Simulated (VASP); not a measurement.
# LaTiO3 (Pm-3m) in VASP: single point with r2SCAN

Aim: the single point of LaTiO3 with r2SCAN.

Program: VASP 6.6.1. These are calculated values, not measurements. Logs are shortened: lines on timing, memory, paths and dates and some standing lists are left out, and cuts for length are marked.

**1. The cell of the first run**

The structure is cubic, space group Pm-3m (No. 221). Conventional cell: a = 3.884 Å, b = 3.884 Å, c = 3.884 Å, α = 90.00°, β = 90.00°, γ = 90.00°. O (site symmetry 4/mmm) has 2 Ti at 1.94 Å within 2.6 Å. Within 2.6 Å of O (site symmetry 4/mmm) lie 2 Ti at 1.94 Å. Ti (site symmetry m-3m) has 6 O at 1.94 Å within 2.6 Å. Within 3.6 Å of La (site symmetry m-3m) lie 12 O at 2.75 Å and 8 Ti at 3.36 Å.

**2. Single point, r2SCAN, collinear spin**

POSCAR

```
LaTiO3
1.0
    3.8836691700      0.0000000000      0.0000000000
    0.0000000000      3.8836691700      0.0000000000
    0.0000000000      0.0000000000      7.7673383300
O Ti La
6 2 2
Direct
    0.5000000000      0.5000000000      0.0000000000
    0.5000000000      0.5000000000      0.5000000000
    0.0000000000      0.5000000000      0.2500000000
    0.0000000000      0.5000000000      0.7500000000
    0.5000000000      0.0000000000      0.2500000000
    0.5000000000      0.0000000000      0.7500000000
    0.5000000000      0.5000000000      0.2500000000
    0.5000000000      0.5000000000      0.7500000000
    0.0000000000      0.0000000000      0.0000000000
    0.0000000000      0.0000000000      0.5000000000
```

INCAR.step1

```
SYSTEM = LaTiO3
PREC = Accurate ; ENCUT = 520
ISMEAR = 0 ; SIGMA = 0.0296
LREAL = .FALSE. ; LASPH = .TRUE.
NELM = 150 ; ISPIN = 2
MAGMOM = 0 0 0 0 0 0 1 1 0 0 ; LMAXMIX = 6
NBANDS = 56 ; GGA = PE
ALGO = Normal ; EDIFF = 1E-4
LWAVE = .TRUE. ; LCHARG = .FALSE.
```

INCAR.step2

```
SYSTEM = LaTiO3
PREC = Accurate ; ENCUT = 520
EDIFF = 1E-6 ; ISMEAR = 0
SIGMA = 0.0296 ; LREAL = .FALSE.
LASPH = .TRUE. ; NELM = 150
ALGO = Normal ; ISIF = 2
LWAVE = .FALSE. ; LCHARG = .FALSE.
ISPIN = 2 ; MAGMOM = 0 0 0 0 0 0 1 1 0 0
LORBIT = 11 ; LMAXMIX = 6
METAGGA = R2SCAN ; LMIXTAU = .TRUE.
NBANDS = 56 ; ISTART = 1
```

KPOINTS

```
Automatic mesh
0
G
  6 6 3
  0 0 0
```

Potentials or basis: VASP PAW PBE potentials, release 64 (O, Ti_sv, La).

Started as:

```sh
cat potpaw_PBE.64/O/POTCAR potpaw_PBE.64/Ti_sv/POTCAR potpaw_PBE.64/La/POTCAR > POTCAR
cp INCAR.step1 INCAR
mpirun -np 1 vasp_std > vasp.out
cp INCAR.step2 INCAR
mpirun -np 1 vasp_std > vasp.out
```

OUTCAR:

```text
SYSTEM = LaTiO3
   PREC = Accurate
   ENCUT = 520
   EDIFF = 1E-6
   ISMEAR = 0
   LREAL = .FALSE.
   LASPH = .TRUE.
   NELM = 150
   ISIF = 2
   ISPIN = 2
   LORBIT = 11
   METAGGA = R2SCAN
   ISTART = 1

 ion  position               nearest neighbor table
   1  0.500  0.500  0.000-   7 1.94   8 1.94   9 2.75   9 2.75   9 2.75   9 2.75
   2  0.500  0.500  0.500-   7 1.94   8 1.94  10 2.75  10 2.75  10 2.75  10 2.75
   3  0.000  0.500  0.250-   7 1.94   7 1.94  10 2.75   9 2.75  10 2.75   9 2.75
   4  0.000  0.500  0.750-   8 1.94   8 1.94  10 2.75   9 2.75  10 2.75   9 2.75
   5  0.500  0.000  0.250-   7 1.94   7 1.94  10 2.75   9 2.75   9 2.75  10 2.75
   6  0.500  0.000  0.750-   8 1.94   8 1.94  10 2.75   9 2.75   9 2.75  10 2.75
   7  0.500  0.500  0.250-   1 1.94   2 1.94   3 1.94   5 1.94   5 1.94   3 1.94
   8  0.500  0.500  0.750-   1 1.94   2 1.94   4 1.94   6 1.94   6 1.94   4 1.94
   9  0.000  0.000  0.000-   3 2.75   4 2.75   5 2.75   6 2.75   3 2.75   4 2.75   5 2.75   6 2.75
                             1 2.75   1 2.75   1 2.75   1 2.75
  10  0.000  0.000  0.500-   3 2.75   4 2.75   5 2.75   6 2.75   3 2.75   4 2.75   5 2.75   6 2.75
                             2 2.75   2 2.75   2 2.75   2 2.75

  LATTYP: Found a simple tetragonal cell.
 ALAT       =     3.8836691700
 C/A-ratio  =     1.9999999974

  Lattice vectors:

 A1 = (   3.8836691700,   0.0000000000,   0.0000000000)
 A2 = (   0.0000000000,   3.8836691700,   0.0000000000)
 A3 = (   0.0000000000,   0.0000000000,   7.7673383300)

Analysis of symmetry for initial positions (statically):
=====================================================================
 Subroutine PRICEL returns following result:

  LATTYP: Found a simple cubic cell.
 ALAT       =     3.8836691700
[... 12 lines left out ...]
 Subroutine GETGRP returns: Found 16 space group operations
 (whereof 16 operations were pure point group operations)
 out of a pool of 16 trial point group operations.

The static configuration has the point symmetry D_4h.

Analysis of symmetry for dynamics (positions and initial velocities):
=====================================================================
 Subroutine PRICEL returns following result:

  LATTYP: Found a simple cubic cell.
 ALAT       =     3.8836691700
[... 12 lines left out ...]
 Subroutine GETGRP returns: Found 16 space group operations
 (whereof 16 operations were pure point group operations)
 out of a pool of 16 trial point group operations.

The dynamic configuration has the point symmetry D_4h.

Analysis of structural, dynamic, and magnetic symmetry:
=====================================================================
 Subroutine PRICEL returns following result:

  LATTYP: Found a simple cubic cell.
 ALAT       =     3.8836691700
[... 12 lines left out ...]
 Subroutine GETGRP returns: Found 16 space group operations
 (whereof 16 operations were pure point group operations)
 out of a pool of 16 trial point group operations.

The overall configuration has the point symmetry D_4h.

 Subroutine INISYM returns: Found 16 space group operations
 (whereof 16 operations are pure point group operations),
 and found     2 'primitive' translations

----------------------------------------------------------------------------------------

                                     Primitive cell

  volume of cell :      58.5769

  direct lattice vectors                    reciprocal lattice vectors
     3.883669170  0.000000000  0.000000000     0.257488462  0.000000000  0.000000000
     0.000000000  3.883669170  0.000000000     0.000000000  0.257488462  0.000000000
     0.000000000  0.000000000  3.883669165     0.000000000  0.000000000  0.257488462

  length of vectors
     3.883669170  3.883669170  3.883669165     0.257488462  0.257488462  0.257488462

  position of ions in fractional coordinates (direct lattice)
     0.500000000  0.500000000  0.000000000
     0.000000000  0.500000000  0.500000000
     0.500000000  0.000000000  0.500000000
     0.500000000  0.500000000  0.500000000
     0.000000000  0.000000000  0.000000000

[... 66 lines left out ...]
   ISTART =      1    job   : 0-new  1-cont  2-samecut
   ICHARG =      0    charge: 1-file 2-atom 10-const
   ISPIN  =      2    spin polarized calculation?
   LNONCOLLINEAR =      F non collinear calculations
   LSORBIT =      F    spin-orbit coupling
   LASPH  =      T    aspherical Exc in radial PAW
   ENCUT  =  520.0 eV  38.22 Ry    6.18 a.u.   7.22  7.22 14.44*2*pi/ulx,y,z
   NELM   =    150;   NELMIN=  2; NELMDL=  0     # of ELM steps
   EDIFF  = 0.1E-05   stopping-criterion for ELM
   LREAL  =      F    real-space projection
   EDIFFG = 0.1E-04   stopping-criterion for IOM
   NSW    =      0    number of steps for IOM
   IBRION =     -1    ionic relax: 0-MD 1-quasi-New 2-CG
   NFREE  =      0    steps in history (QN), initial steepest desc. (CG)
   ISIF   =      2    stress and relaxation
   ISYM   =      2    0-nonsym 1-usesym 2-fastsym
   POTIM  = 0.5000    time-step for ionic-motion
   TEBEG  =    0.0;   TEEND  =   0.0 temperature during run
   PSTRESS=    0.0 pullay stress
   NELECT =      82.0000    total number of electrons
   NUPDOWN=      -1.0000    fix difference up-down
   EMIN   =  10.00;   EMAX   =-10.00  energy-range for DOS
   EFERMI =   0.00;   METHOD = LEGACY
   ISMEAR =     0;   SIGMA  =   0.03  broadening in eV -4-tet -1-fermi 0-gaus
   EFERMI_NEDOS =   21; number of points for ismear=-14 and -15
   IALGO  =     38    algorithm
   IMIX   =      4    mixing-type and parameters
     AMIX     =   0.40;   BMIX     =  1.00
     AMIX_MAG =   1.60;   BMIX_MAG =  1.00
  volume/ion in A,a.u.               =      11.72        79.06
  Fermi-wavevector in a.u.,A,eV,Ry     =   1.453541  2.746794 28.746128  2.112781
  Thomas-Fermi vector in A             =   2.570795
   LORBIT       =     11    0 simple, 1 ext, 2 COOP (PROOUT), +10 PAW based schemes
   METAGGA = R2SCAN    functional components
   LHFCALC =     F    Hartree Fock is set to
   AEXX    =    0.0000 exact exchange contribution
   IVDW    =     0    specifies the selected vdW correction
   LEPSILON=     F    determine dielectric tensor
   LRPA    =     F    only Hartree local field effects (RPA)
 spin polarized calculation
 Gauss-broadening in eV      SIGMA  =   0.03
  energy-cutoff  :      520.00
  volume of cell :      117.15
 maximum number of plane-waves:      3168
 NGX is ok and might be reduce to    30
   NGX = 15   NGY = 15   NGZ = 29

 number of electron      82.0000035 magnetization       0.2208695

 Free energy of the ion-electron system (eV)
  ---------------------------------------------------
  ext. energy  EPLUGINS =         0.00000000
  ---------------------------------------------------
  free energy    TOTEN  =      -156.08085295 eV

  energy without entropy =     -156.07825355  energy(sigma->0) =     -156.07955325

 E-fermi :  11.4282     XC(G=0): -12.5501

 val. band max:       11.4280032264   @ k =   0.5000   0.0000   0.3333
 cond. band min:      11.4526177679   @ k =   0.1667   0.1667   0.3333
 fundamental gap:      0.0246145416
 Fermi energy:        11.4281857442

 spin component 1

 k-point     1 :       0.0000    0.0000    0.0000
  band No.  band energies     occupation
      1     -49.1879      1.00000
      2     -49.1856      1.00000
      3     -24.6820      1.00000
      4     -24.5154      1.00000
      5     -24.5154      1.00000
      6     -24.5154      1.00000
[... 1109 lines left out ...]
     52      12.9361      0.00000
     53      12.9361      0.00000
 Fermi energy:        11.4281857442

 spin component 2

 k-point     1 :       0.0000    0.0000    0.0000
  band No.  band energies     occupation
      1     -49.0913      1.00000
      2     -49.0890      1.00000
      3     -24.5938      1.00000
      4     -24.4196      1.00000
      5     -24.4196      1.00000
      6     -24.4196      1.00000
[... 1109 lines left out ...]
     52      12.9530      0.00000
     53      12.9530      0.00000
 [bands above 53 left out]

------------------------ aborting loop because EDIFF is reached ----------------------------------------

  FORCE on cell =-STRESS in cart. coord.  units (eV):
  Direction    XX          YY          ZZ          XY          YZ          ZX
  --------------------------------------------------------------------------------------
  -------------------------------------------------------------------------------------
  Total        6.3504609      6.3504609      6.3504779      0.0000000      0.0000000      0.0000000
  in kB       86.8478661     86.8478661     86.8480979      0.0000000      0.0000000      0.0000000
  external PRESSURE =      86.8479433 kB  Pullay stress =       0.0000000 kB

 VOLUME and BASIS-vectors are now :
 -----------------------------------------------------------------------------
  energy-cutoff  :      520.00
  volume of cell :      117.15
      direct lattice vectors                 reciprocal lattice vectors
     3.883669170  0.000000000  0.000000000     0.257488462  0.000000000  0.000000000
     0.000000000  3.883669170  0.000000000     0.000000000  0.257488462  0.000000000
     0.000000000  0.000000000  7.767338330     0.000000000  0.000000000  0.128744231

 POSITION                                       TOTAL-FORCE (eV/Angst)
 -----------------------------------------------------------------------------------
      1.94183      1.94183      0.00000         0.000000      0.000000     -0.000000
      1.94183      1.94183      3.88367         0.000000     -0.000000     -0.000000
      0.00000      1.94183      1.94183        -0.000000     -0.000000     -0.000000
      0.00000      1.94183      5.82550        -0.000000     -0.000000      0.000000
      1.94183      0.00000      1.94183        -0.000000     -0.000000     -0.000000
      1.94183      0.00000      5.82550        -0.000000     -0.000000      0.000000
      1.94183      1.94183      1.94183         0.000000      0.000000     -0.000000
      1.94183      1.94183      5.82550        -0.000000     -0.000000     -0.000000
      0.00000      0.00000      0.00000        -0.000000     -0.000000     -0.000000
      0.00000      0.00000      3.88367        -0.000000     -0.000000      0.000000
 -----------------------------------------------------------------------------------
    total drift:                               -0.000000      0.000000      0.000000

  FREE ENERGIE OF THE ION-ELECTRON SYSTEM (eV)
  ---------------------------------------------------
  free  energy   TOTEN  =      -156.0808529455 eV

  energy  without entropy=     -156.0782535533  energy(sigma->0) =     -156.07955325

 total charge

# of ion       s       p       d       f       tot
--------------------------------------------------
    1        1.569   3.537   0.000   0.000   5.106
    2        1.569   3.537   0.000   0.000   5.106
    3        1.569   3.537   0.000   0.000   5.106
    4        1.569   3.537   0.000   0.000   5.106
    5        1.569   3.537   0.000   0.000   5.106
    6        1.569   3.537   0.000   0.000   5.106
    7        2.219   6.313   1.949   0.000  10.481
    8        2.219   6.313   1.949   0.000  10.481
    9        1.974   5.714   0.509   0.229   8.426
   10        1.974   5.714   0.509   0.229   8.426
--------------------------------------------------
tot         17.802  45.276   4.915   0.459  68.451

 magnetization (x)

# of ion       s       p       d       f       tot
--------------------------------------------------
    1        0.000  -0.002   0.000   0.000  -0.002
    2        0.000  -0.002   0.000   0.000  -0.002
    3        0.000  -0.002   0.000   0.000  -0.002
    4        0.000  -0.002   0.000   0.000  -0.002
    5        0.000  -0.002   0.000   0.000  -0.002
    6        0.000  -0.002   0.000   0.000  -0.002
    7        0.001   0.001   0.073   0.000   0.075
    8        0.001   0.001   0.073   0.000   0.075
    9        0.000  -0.000   0.012   0.007   0.018
   10        0.000  -0.000   0.012   0.007   0.018
--------------------------------------------------
tot          0.002  -0.012   0.170   0.013   0.174
```

Wall time 28 min (1 thread of Oxide Virtual Turin-like, shared host); peak memory 0.39 GiB.

Results:

| Quantity | Value |
| --- | --- |
| Free energy | -156.0809 eV |
| Pressure | 8.7 GPa |
| Net moment | 0.22 μB per cell |
| Site moments | O -0.00; Ti +0.07; La +0.02 μB |
| Valence electrons inside the program's atomic spheres | O 5.11; Ti 10.48; La 8.43 |

Caveat: the cell stands under pressure; the PAW data sets were made with another functional, which shifts forces and pressure a little; spin-orbit coupling is left out, which moves the levels of the heavy elements; semilocal functionals often make such compounds metallic where correlation or magnetic order opens a gap, which also shifts bond lengths.
